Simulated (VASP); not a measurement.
# LaAs (Fm-3m) in VASP: settings compared, part 2 of 2

VASP 6.6.1. Earlier steps stand in the parts before.

## 4. Single point, PBEsol+U

This run uses another cell than the first one, of 17.86 Å³/atom.

INCAR reads:

```
  PREC = Accurate
  ENCUT = 520
  EDIFF = 1E-6
  ISMEAR = 0
  SIGMA = 0.001
  LREAL = F
  LASPH = T
  NELM = 150
  ALGO = Normal
  ISIF = 2
  LWAVE = F
  LCHARG = F
  LMAXMIX = 6
  LDAU = T
  LDAUTYPE = 2
  LDAUL = 3 -1
  LDAUU = 4 0
  LDAUJ = 0 0
  LDAUPRINT = 1
  GGA = PS
  NBANDS = 15
```

KPOINTS reads:

```
Automatic mesh
0
Gamma
  10 10 10
```

POSCAR reads:

```
LaAs
1.0
    0.0000000000      2.6138691822      2.6138691822
    2.6138691822      0.0000000000      2.6138691822
    2.6138691822      2.6138691822      0.0000000000
La As
1 1
Direct
    0.0000000000      0.0000000000      0.0000000000
    0.5000000000      0.5000000000      0.5000000000
```

Potentials or basis: VASP PAW PBE potentials, release 64 (La, As).

On the command line:

```console
cat potpaw_PBE.64/La/POTCAR potpaw_PBE.64/As/POTCAR > POTCAR
mpirun -np 1 vasp_std > vasp.out
```

OUTCAR:

```text
PREC = Accurate
   ENCUT = 520
   EDIFF = 1E-6
   ISMEAR = 0
   LREAL = F
   LASPH = T
   NELM = 150
   ISIF = 2
   GGA = PS

 ion  position               nearest neighbor table
   1  0.000  0.000  0.000-   2 2.61   2 2.61   2 2.61   2 2.61   2 2.61   2 2.61
   2  0.500  0.500  0.500-   1 2.61   1 2.61   1 2.61   1 2.61   1 2.61   1 2.61

  LATTYP: Found a face centered cubic cell.
 ALAT       =     5.2277383644

  Lattice vectors:

 A1 = (   0.0000000000,   2.6138691822,   2.6138691822)
 A2 = (   2.6138691822,   0.0000000000,   2.6138691822)
 A3 = (   2.6138691822,   2.6138691822,   0.0000000000)

Analysis of symmetry for initial positions (statically):
=====================================================================
 Subroutine PRICEL returns:
 Original cell was already a primitive cell.

 Routine SETGRP: Setting up the symmetry group for a
 face centered cubic supercell.

 Subroutine GETGRP returns: Found 48 space group operations
 (whereof 48 operations were pure point group operations)
 out of a pool of 48 trial point group operations.

The static configuration has the point symmetry O_h .

Analysis of symmetry for dynamics (positions and initial velocities):
=====================================================================
 Subroutine PRICEL returns:
 Original cell was already a primitive cell.

 Routine SETGRP: Setting up the symmetry group for a
 face centered cubic supercell.

 Subroutine GETGRP returns: Found 48 space group operations
 (whereof 48 operations were pure point group operations)
 out of a pool of 48 trial point group operations.

The dynamic configuration has the point symmetry O_h .

 Subroutine INISYM returns: Found 48 space group operations
 (whereof 48 operations are pure point group operations),
 and found     1 'primitive' translations
[... 174 lines left out ...]
  o =  0.0183  v =  0.0000  0.0000  0.0000  0.0000  0.0000  0.0000  0.0000  0.0171  0.0000  0.0132 -0.9997 -0.0087 -0.0000  0.0112      0.0000  0.0000  0.0000  0.0000  0.0000  0.0000  0.0000  0.0000  0.0000  0.0000  0.0000  0.0000  0.0000  0.0000
  o =  0.0183  v =  0.0000  0.0000  0.0000  0.0000  0.0000  0.0000  0.0000 -0.7904  0.0000 -0.6122 -0.0215 -0.0026 -0.0000  0.0034      0.0000  0.0000  0.0000  0.0000  0.0000  0.0000  0.0000  0.0000  0.0000  0.0000  0.0000  0.0000  0.0000  0.0000
  o =  0.0183  v = -0.7904  0.0000 -0.6122 -0.0215 -0.0026 -0.0000  0.0034  0.0000  0.0000  0.0000  0.0000  0.0000  0.0000  0.0000      0.0000  0.0000  0.0000  0.0000  0.0000  0.0000  0.0000  0.0000  0.0000  0.0000  0.0000  0.0000  0.0000  0.0000

 number of electron      16.0000001 magnetization

 Free energy of the ion-electron system (eV)
  ---------------------------------------------------
  ext. energy  EPLUGINS =         0.00000000
  ---------------------------------------------------
  free energy    TOTEN  =        -9.37771933 eV

  energy without entropy =       -9.37770646  energy(sigma->0) =       -9.37771290

 E-fermi :  11.7086     XC(G=0): -12.0290

 val. band max:       11.7083987256   @ k =   0.5000   0.4000   0.0000
 cond. band min:      11.8593770950   @ k =   0.4000   0.3000   0.0000
 fundamental gap:      0.1509783694
 Fermi energy:        11.7086240377

 k-point     1 :       0.0000    0.0000    0.0000
  band No.  band energies     occupation
      1     -19.8060      2.00000
      2      -3.0136      2.00000
      3      -3.0136      2.00000
      4      -3.0136      2.00000
      5       0.5228      2.00000
      6      11.8875      0.00000
      7      11.8875      0.00000
      8      11.8875      0.00000
      9      12.4305      0.00000
     10      12.4305      0.00000
     11      12.4305      0.00000
     12      14.2809      0.00000
     13      14.2809      0.00000
     14      15.6853      0.00000
[... 401 lines left out ...]
      2      -5.0761      2.00000
      3      -3.7744      2.00000
      4      -3.6691      2.00000
      5       1.3230      2.00000
      6       9.7045      2.00000
      7      10.0358      2.00000
      8      11.2996      2.00000
      9      11.8594      0.00000
     10      16.2117      0.00000
     11      16.9011      0.00000
     12      17.0567      0.00000
     13      17.2236      0.00000
     14      17.6233      0.00000
     15      17.8588      0.00000

 [... further k-points ...]
[... 5 lines left out ...]
  --------------------------------------------------------------------------------------
  -------------------------------------------------------------------------------------
  Total       19.0885649     19.0885649     19.0885649      0.0000000      0.0000000      0.0000000
  in kB      856.2534219    856.2534219    856.2534219      0.0000000      0.0000000      0.0000000
  external PRESSURE =     856.2534219 kB  Pullay stress =       0.0000000 kB

 VOLUME and BASIS-vectors are now :
 -----------------------------------------------------------------------------
  energy-cutoff  :      520.00
  volume of cell :       35.72
      direct lattice vectors                 reciprocal lattice vectors
     0.000000000  2.613869182  2.613869182    -0.191287308  0.191287308  0.191287308
     2.613869182  0.000000000  2.613869182     0.191287308 -0.191287308  0.191287308
     2.613869182  2.613869182  0.000000000     0.191287308  0.191287308 -0.191287308

 POSITION                                       TOTAL-FORCE (eV/Angst)
 -----------------------------------------------------------------------------------
      0.00000      0.00000      0.00000         0.000000      0.000000     -0.000000
      2.61387      2.61387      2.61387         0.000000      0.000000      0.000000
 -----------------------------------------------------------------------------------
    total drift:                               -0.000000      0.000000      0.000000

  FREE ENERGIE OF THE ION-ELECTRON SYSTEM (eV)
  ---------------------------------------------------
  free  energy   TOTEN  =        -9.3777193347 eV

  energy  without entropy=       -9.3777064644  energy(sigma->0) =       -9.37771290
```

It took 29 s on 1 thread of Intel Xeon Platinum 8375C at 2.90GHz (Ice Lake), shared host; peak memory 0.19 GiB.

What came out:

```
Free energy            : -9.3777 eV
Pressure               : 85.6 GPa
Band gap on the k mesh : zero (bands 8 and 9 overlap by 1.03 eV)
```

Eigenvalues of the final occupation matrices:
```tsv
site	spin	trace	eigenvalues
site 1 f	1	0.08	0.00 0.01 0.01 0.01 0.02 0.02 0.02
site 1 f	2	0.08	0.00 0.01 0.01 0.01 0.02 0.02 0.02
```

Caveat: the PAW data sets were made with another functional, which shifts forces and pressure a little; spin-orbit coupling is left out, which moves the levels of the heavy elements; U without spin polarisation on a metal has little footing; the U is typed as a test and isn't derived for this compound.
